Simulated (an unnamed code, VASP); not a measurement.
# SrVO3: VASP beside the unnamed code, part 2 of 2

Wanted: the spread between two codes on one cell, functional and k mesh. The cell is taken from a series of runs on this material, whose earlier steps may have relaxed, scaled, displaced or heated it; both programs get it as it stands.

VASP 6.6.1 and the unnamed code.

So far: The structure; VASP: elastic constants, LDA.

### Step 3. The unnamed code: elastic constants, LDA

Level of this step: the unnamed code beside VASP: Kohn-Sham DFT, plane waves, LDA (unnamed code).

The unnamed code runs on its default PAW (the set named soft_2) files.

The same cell, functional (in two slightly different forms), mesh and smearing now go to the unnamed code, which takes its cutoff from its data sets.

input.yaml reads:

```yaml
crystal:
  lattice:
    - [3.77287007, 0.0, 0.0]
    - [0.0, 3.77287007, 0.0]
    - [0.0, 0.0, 3.77287007]
  atoms:
    - { symbol: Sr, position: [0.5, 0.5, 0.5] }
    - { symbol: V, position: [0.0, 0.0, 0.0] }
    - { symbol: O, position: [0.5, 0.0, 0.0] }
    - { symbol: O, position: [0.0, 0.5, 0.0] }
    - { symbol: O, position: [0.0, 0.0, 0.5] }
kpoints:
  mp_grid: { grid: [14, 14, 14] }
hamiltonian:
  xc: lda
scf:
  occupations: { method: methfessel_paxton, width: 0.25 }
output:
  forces: true
  stress: true
  eigenvalues: true
elastic:
  mode: relaxed_ion
  stencil: two_point
  amplitude: 0.01
```

On the command line:

```bash
dft run input.yaml --threads 4 --pin off --max-ram 16384MiB --backend cpu --events-out ev --progress --plain --runs-dir out
```

Numbers of over 12 decimals in the logs are rounded to 6 here.

The program printed:

```text
Engine: dft, x86_64-unknown-linux-gnu
Pseudopotentials: kind: paw
Pseudopotential: Sr, paw, valence charge 10, recommended cutoff 420 eV (normal), Sr.paw
Pseudopotential: V, paw, valence charge 13, recommended cutoff 420 eV (normal), V.paw
Pseudopotential: O, paw, valence charge 6, recommended cutoff 420 eV (normal), O.paw
Functional definition: SPW92
  exchange = slater_x
  correlation = pw_c
Crystal: 5 atoms, lattice volume = 53.705 Å³
Basis set: ecut = 420 eV, 1021 PW (Γ)
Bands: 26, of which v1, the nominal top of the filled ones, is band 21 counted from 1 (20 counted from 0)
Symmetry: 48 space group operations
Space group: Pm-3m (ITA 221), of the structure as read, at distance tolerance 3.8e-5 Å
k-points: 120 of 2744
Non-local potential: Sr, projectors of the file, l = 0: 3, l = 1: 2, l = 2: 2
Non-local potential: V, projectors of the file, l = 0: 3, l = 1: 2, l = 2: 3, l = 3: 1
Non-local potential: O, projectors of the file, l = 0: 2, l = 1: 2, l = 2: 1
PAW form: soft (Blöchl's): semilocal exchange-correlation on the pseudo side does not see the compensation charge
PAW frozen core: Sr, regenerated for the run's functional, and the local potential with it (the file was generated under x = pbe(κ = 0.804, μ = 0.219515), c = pbe(β = 0.066725))
PAW frozen core: V, regenerated for the run's functional, and the local potential with it (the file was generated under x = pbe(κ = 0.804, μ = 0.219515), c = pbe(β = 0.066725))
PAW frozen core: O, regenerated for the run's functional, and the local potential with it (the file was generated under x = pbe(κ = 0.804, μ = 0.219515), c = pbe(β = 0.066725))
PAW one-centre angular grid: Sr, 110 points (default); XC on 64 Gauss nodes
PAW one-centre angular grid: V, 590 points (default); XC on 64 Gauss nodes
PAW one-centre angular grid: O, 110 points (default); XC on 64 Gauss nodes
Initial density: superposition of atomic densities (neutral atoms: chi_scale 0, normalization atom), corrected by the library's trained network
Initial wavefunctions: pseudopotential atomic-orbital guess
Functional: x = slater, c = lda
SCF iter   1: F=—  HF=-7977.729354 eV  |F-HF|=—  |Δ(HF+E_count)|=         —  Δρ=2.04e-2  dr2=2.01e-1  ethr=1.77e-3  ⟨swp⟩=6.3  Hψ=14001  notcnv=0
preconditioner: auto → Kerker (q_TF=auto, 2.608 Å⁻¹)  [metal: Δε(μ)=0.023 eV  Ē_g=12.344 eV  σ=0.250 eV  W_gap=0.08  n_scr=18 (ndim 8)  ℏωp=28.2 eV  f_vac=0.000  D(μ)=1.69/eV (n_scr^D=18)]
SCF iter   2: F=—  HF=-7977.694494 eV  |F-HF|=—  |Δ(HF+E_count)|=   3.49e-2  S|Δr|=    0.00e0  Δρ=8.58e-3  dr2=4.11e-2  ethr=4.91e-4  ⟨swp⟩=1.6  Hψ=4795  notcnv=0
SCF iter   3: F=—  HF=-7977.686969 eV  |F-HF|=—  |Δ(HF+E_count)|=   7.53e-3  S|Δr|=    0.00e0  Δρ=2.00e-3  dr2=1.89e-3  ethr=1.00e-4  ⟨swp⟩=2.4  Hψ=4305  notcnv=0  defer=1
SCF iter   4: F=—  HF=-7977.686621 eV  |F-HF|=—  |Δ(HF+E_count)|=   3.47e-4  S|Δr|=    0.00e0  Δρ=2.48e-4  dr2=3.40e-5  ethr=4.61e-6  ⟨swp⟩=1.6  Hψ=3268  notcnv=0  defer=1
SCF iter   5: F=—  HF=-7977.686622 eV  |F-HF|=—  |Δ(HF+E_count)|=   1.93e-7  S|Δr|=    0.00e0  Δρ=8.68e-5  dr2=4.69e-6  ethr=8.29e-8  ⟨swp⟩=2.4  Hψ=5024  notcnv=0  defer=1
SCF iter   6: F=—  HF=-7977.686617 eV  |F-HF|=—  |Δ(HF+E_count)|=   4.19e-6  S|Δr|=    0.00e0  Δρ=2.15e-5  dr2=6.09e-7  ethr=1.15e-8  ⟨swp⟩=1.3  Hψ=3461  notcnv=0  defer=1
SCF iter   7: F=—  HF=-7977.686617 eV  |F-HF|=—  |Δ(HF+E_count)|=   2.36e-7  S|Δr|=    0.00e0  Δρ=6.46e-6  dr2=2.23e-8  ethr=1.48e-9  ⟨swp⟩=2.1  Hψ=4591  notcnv=0  defer=1
SCF iter   8: F=—  HF=-7977.686617 eV  |F-HF|=—  |Δ(HF+E_count)|=   7.67e-9  S|Δr|=    0.00e0  Δρ=1.22e-6  dr2=1.01e-9  ethr=5.44e-11  ⟨swp⟩=2.4  Hψ=5346  notcnv=0  defer=1
SCF iter   9: F=—  HF=-7977.686617 eV  |F-HF|=—  |Δ(HF+E_count)|=  1.40e-10  S|Δr|=    0.00e0  Δρ=4.53e-7  dr2=6.68e-11  ethr=2.45e-12  ⟨swp⟩=2.2  Hψ=5063  notcnv=0  defer=1
SCF iter  10: F=—  HF=-7977.686617 eV  |F-HF|=—  |Δ(HF+E_count)|=  2.73e-12  S|Δr|=    0.00e0  Δρ=6.15e-8  dr2=2.00e-12  ethr=1.63e-13 (applied; sched 1.00e-12)  ⟨swp⟩=2.0  Hψ=5043  notcnv=0  defer=15
[...]
SCF 1 converged in 12 iterations: F = -7977.686617 eV  dr2 = 8.49e-15
  greatest PAW one-centre occupation: 1.000 electrons in one spin orbital (limit 2), on the V atom at site 1 (counted from 0), in its partial waves of l = 0
Crystal: 5 atoms, lattice volume = 53.168 Å³
Symmetry: 16 space group operations
k-points: 288 of 2744
Initial density: handed on by an earlier stage of this run
Initial wavefunctions: those handed on with the density
[...]
SCF 3 converged in 9 iterations: F = -7977.680199 eV  dr2 = 1.03e-14
Crystal: 5 atoms, lattice volume = 53.704 Å³
Symmetry: 8 space group operations
k-points: 456 of 2744
[...]
preconditioner: auto → Kerker (q_TF=auto, 2.608 Å⁻¹)  [metal: Δε(μ)=0.016 eV  Ē_g=12.429 eV  σ=0.250 eV  W_gap=0.05  n_scr=18 (ndim 8)  ℏωp=28.2 eV  f_vac=0.000  D(μ)=1.69/eV (n_scr^D=18)]
[...]
SCF iter  10: F=-7977.684440 eV  HF=-7977.684440 eV  |F-HF|=2.73e-12  |Δ(HF+E_count)|=  2.73e-12  S|Δr|=    0.00e0  Δρ=6.38e-9  dr2=4.34e-14  ethr=1.00e-12  ⟨swp⟩=4.3  Hψ=39917  notcnv=0
SCF 4 converged in 10 iterations: F = -7977.684440 eV  dr2 = 4.34e-14
iter 1 solved again at ethr=1.33e-9 eV; its pass at ethr=3.10e-3 eV (dr2=5.44e-7 eV) is discarded
SCF iter   1: F=—  HF=-7977.684439 eV  |F-HF|=—  |Δ(HF+E_count)|=         —  Δρ=5.67e-5  dr2=5.83e-7  ethr=1.33e-9  ⟨swp⟩=3.9  Hψ=65494  notcnv=0  defer=3
SCF iter   2: F=—  HF=-7977.684440 eV  |F-HF|=—  |Δ(HF+E_count)|=   3.39e-7  S|Δr|=    0.00e0  Δρ=2.60e-5  dr2=9.92e-8  ethr=1.33e-9  ⟨swp⟩=2.1  Hψ=14096  notcnv=0  defer=3
SCF iter   3: F=—  HF=-7977.684440 eV  |F-HF|=—  |Δ(HF+E_count)|=   1.29e-7  S|Δr|=    0.00e0  Δρ=4.91e-6  dr2=8.18e-9  ethr=2.42e-10  ⟨swp⟩=2.1  Hψ=13779  notcnv=0  defer=3
SCF iter   4: F=—  HF=-7977.684440 eV  |F-HF|=—  |Δ(HF+E_count)|=   1.74e-9  S|Δr|=    0.00e0  Δρ=1.25e-6  dr2=4.42e-10  ethr=1.99e-11  ⟨swp⟩=2.3  Hψ=16278  notcnv=0  defer=3
SCF iter   5: F=—  HF=-7977.684440 eV  |F-HF|=—  |Δ(HF+E_count)|=  4.82e-11  S|Δr|=    0.00e0  Δρ=3.38e-7  dr2=6.41e-11  ethr=1.08e-12  ⟨swp⟩=2.1  Hψ=19304  notcnv=0  defer=3
SCF iter   6: F=—  HF=-7977.684440 eV  |F-HF|=—  |Δ(HF+E_count)|=  1.64e-11  S|Δr|=    0.00e0  Δρ=1.01e-7  dr2=5.68e-12  ethr=1.56e-13 (applied; sched 1.00e-12)  ⟨swp⟩=2.3  Hψ=19064  notcnv=0  defer=46
SCF iter   7: F=—  HF=-7977.684440 eV  |F-HF|=—  |Δ(HF+E_count)|=  2.73e-12  S|Δr|=    0.00e0  Δρ=2.70e-8  dr2=5.21e-13  ethr=1.38e-14 (applied; sched 1.00e-12)  ⟨swp⟩=2.1  Hψ=16913  notcnv=0  defer=56
SCF iter   8: F=-7977.684440 eV  HF=-7977.684440 eV  |F-HF|=9.09e-13  |Δ(HF+E_count)|=  9.09e-13  S|Δr|=    0.00e0  Δρ=8.40e-9  dr2=2.20e-14  ethr=1.00e-12  ⟨swp⟩=5.0  Hψ=43694  notcnv=0
SCF 5 converged in 8 iterations: F = -7977.684440 eV  dr2 = 2.20e-14
SCF converged after 12 iterations
Stability not checked: this state was not tested for a lower state beside it, because cold or Methfessel-Paxton smearing, or corrected tetrahedra, fill the levels in a way that the test cannot read (fill_not_monotonic; see scf.lower_state_search)
Free energy (F): -7977.686617 eV
Harris-Foulkes:  -7977.686617 eV  (|F-HF|=9.09e-13)
Internal energy: -7977.682426 eV  (E = F + TS)
E sigma→0 (E₀):  -7977.685570 eV
Entropy (-TS):   -0.004191 eV (-0.838 meV/atom)
Fermi energy:    13.079579 eV
--- Per-component energies (eV) ---
  E_band       = -197.974769
  E_kinetic    = 1112.029795
  E_local      = -2570.735388  (includes V_loc(G=0)·N_el)
  E_nonlocal   = 310.065474
  E_hartree    = 955.083535
  E_xc         = -522.745102
  E_vxc        = -612.067149  (∫ρ·V_xc dr)
  E_paw        = -4097.202021  (= ΣΔE_a)
  E_vpaw       = -347.442332  (= ΣTr[D̂ρ^β])
  E_aug_tail   = 0.007762  (compensation charges beyond the density's cutoff)
  E_ewald      = -3165.117531
  E_core_change = 0.931050  (= ΣΔE_core)
  E_smearing   = -0.004191  (= −TS)
  E_closure    = -0.000000  (closes the sum)
  Σ components = -7977.686617   (vs F -7977.686617, Δ=0.00e0)
--- Forces (eV/Å), atoms counted from 1 ---
  atom   1  Sr     0.00000000    -0.00000000    -0.00000000
  atom   2  V     -0.00000000    -0.00000000    -0.00000000
  atom   3  O     -0.00000000    -0.00000000     0.00000000
  atom   4  O      0.00000000    -0.00000000     0.00000000
  atom   5  O      0.00000000     0.00000000    -0.00000000
  max |Σ_I F_I| component: 2.15e-29 eV/Å
--- Stress (GPa, compression-positive) ---
       -0.010532       0.000000       0.000000
        0.000000      -0.010532       0.000000
        0.000000       0.000000      -0.010532
  P = ⅓ Tr σ = -0.0105 GPa (-0.105 kbar)
--- Band table (eV; the first three rows and the last of 120) ---
  k-point 0: bands = [... 17 lower, 10.5602, 10.5602, 10.5602, 11.9988, 11.9988, 11.9988, 14.5591, 14.5591, ... 1 higher]
  k-point 1: bands = [... 17 lower, 10.3651, 10.5005, 10.5005, 12.0058, 12.1646, 12.1646, 14.5626, 14.7558, ... 1 higher]
  k-point 2: bands = [... 17 lower, 9.9040, 10.3889, 10.3889, 12.0254, 12.5529, 12.5529, 14.5708, 15.2265, ... 1 higher]
  k-point 119: bands = [... 17 lower, 10.9093, 10.9093, 10.9093, 14.7814, 14.7814, 14.7814, 18.3487, 18.3487, ... 1 higher]
--- Elastic constants: 2 strain directions × 2 members + reference (group order 48) ---
  dense FFT box of the reference and of every strained cell: 27×27×27
  strains applied: 11, 23; error gains: componentwise 1.00 (the most a stress slope's error grows in a printed constant), spectral 1.73 (1 for all six strains in a standard setting)
  C = ∂σ_k/∂η_j (tension-positive GPa; Voigt order 11 22 33 23 13 12):
       391.075    132.333    132.333     -0.000     -0.000     -0.000
       132.333    391.075    132.333     -0.000     -0.000     -0.000
       132.333    132.333    391.075     -0.000     -0.000     -0.000
         0.000     -0.000     -0.000    127.475      0.000      0.000
         0.000      0.000     -0.000      0.000    127.475      0.000
        -0.000     -0.000     -0.000      0.000      0.000    127.475
  reference stress σ⁰ (GPa):      0.011      0.011      0.011     -0.000     -0.000     -0.000
  C* (energy form; C + prestress term) asymmetry max|C*_kj − C*_jk| = 2.842e-14 GPa — a small one proves nothing (zero by symmetry where the batch's group is 432, −43m or m−3m); a large one is finite-difference/SCF noise where every solve meets its electron count
  moduli (Voigt/Reuss/Hill, GPa): K = 218.58/218.58/218.58   G = 128.23/128.23/128.23   E = 321.77   ν = 0.255
  mechanically stable: yes (min eigenvalue of sym C = 127.47 GPa)
  strain η (Voigt 11):  stress-route row diagonal C_11 = 391.08 GPa, energy-path curvature d²(F+E_count+ΔE)/dδ²/Ω₀ = 390.81 GPa
         δ    σ_11 (GPa)             F (eV)   n_scf  n_hpsi   n_pw
    -1.000e-2      -4.1009       -7977.6798121      11  179377   1064   relax 0 steps, max|allowed force component| 7.10e-30 eV/Å
     1.000e-2       3.7206       -7977.6801988       9  152952   1078   relax 0 steps, max|allowed force component| 1.01e-30 eV/Å
  strain η (Voigt 23):  stress-route row diagonal C_44 = 127.47 GPa, energy-path curvature d²(F+E_count+ΔE)/dδ²/Ω₀ = 127.50 GPa
         δ    σ_23 (GPa)             F (eV)   n_scf  n_hpsi   n_pw
    -1.000e-2      -1.2747       -7977.6844397      10  252170   1066   relax 0 steps, max|allowed force component| 1.01e-29 eV/Å
     1.000e-2       1.2747       -7977.6844397       8  216020   1066   relax 0 steps, max|allowed force component| 3.16e-30 eV/Å
```

Wall time 26 s (4 threads of Intel Xeon Platinum 8375C at 2.90GHz (Ice Lake), shared host); peak memory 0.83 GiB.

### Step 4. Differences

Known differences besides the potentials themselves: the two LDA forms differ slightly; the cutoff is 420 eV in the unnamed code and 600 eV in VASP; VASP's log shows a relativistic correction to its local exchange, the unnamed code's none; VASP takes each elastic constant from one size of strain, the unnamed code from those that its log lists. Total energies have different zeros and are not compared.

The two programs side by side:

| quantity | unnamed code | VASP | difference |
| --- | --- | --- | --- |
| C11 (GPa) | 391.1 | 399.0 | -1.99 % |
| C22 (GPa) | 391.1 | 399.0 | -1.99 % |
| C33 (GPa) | 391.1 | 399.0 | -1.99 % |
| C12 (GPa) | 132.3 | 132.9 | -0.40 % |
| C13 (GPa) | 132.3 | 132.9 | -0.40 % |
| C23 (GPa) | 132.3 | 132.9 | -0.40 % |
| C44 (GPa) | 127.5 | 127.7 | -0.14 % |
| C55 (GPa) | 127.5 | 127.7 | -0.14 % |
| C66 (GPa) | 127.5 | 127.7 | -0.14 % |

### Step 5. Outcome

| Quantity | Value |
| --- | --- |
| difference in C11 (elastic constants, LDA) | -2.0 % |

The difference in C11 is -2.0 % (elastic constants, LDA), within the 5 % picked in this series as the mark of a large difference. How closely two codes agree says nothing of how well the functional describes the real material.

[Lines on the potential files, build, host, timing and source positions are cut from VASP's logs without a mark.]

[Logs are printed without paths, hosts, clocks, repeated set-up lines and the standing remarks that a program may print on its own settings, such as how far it seeks lower states.]

[Hosts, paths, dates, database ids (printed as entryN), source tags and the programs' standing remarks are cut or masked in the printed files.]

[VASP runs that did not converge can be left out without a line of their own.]
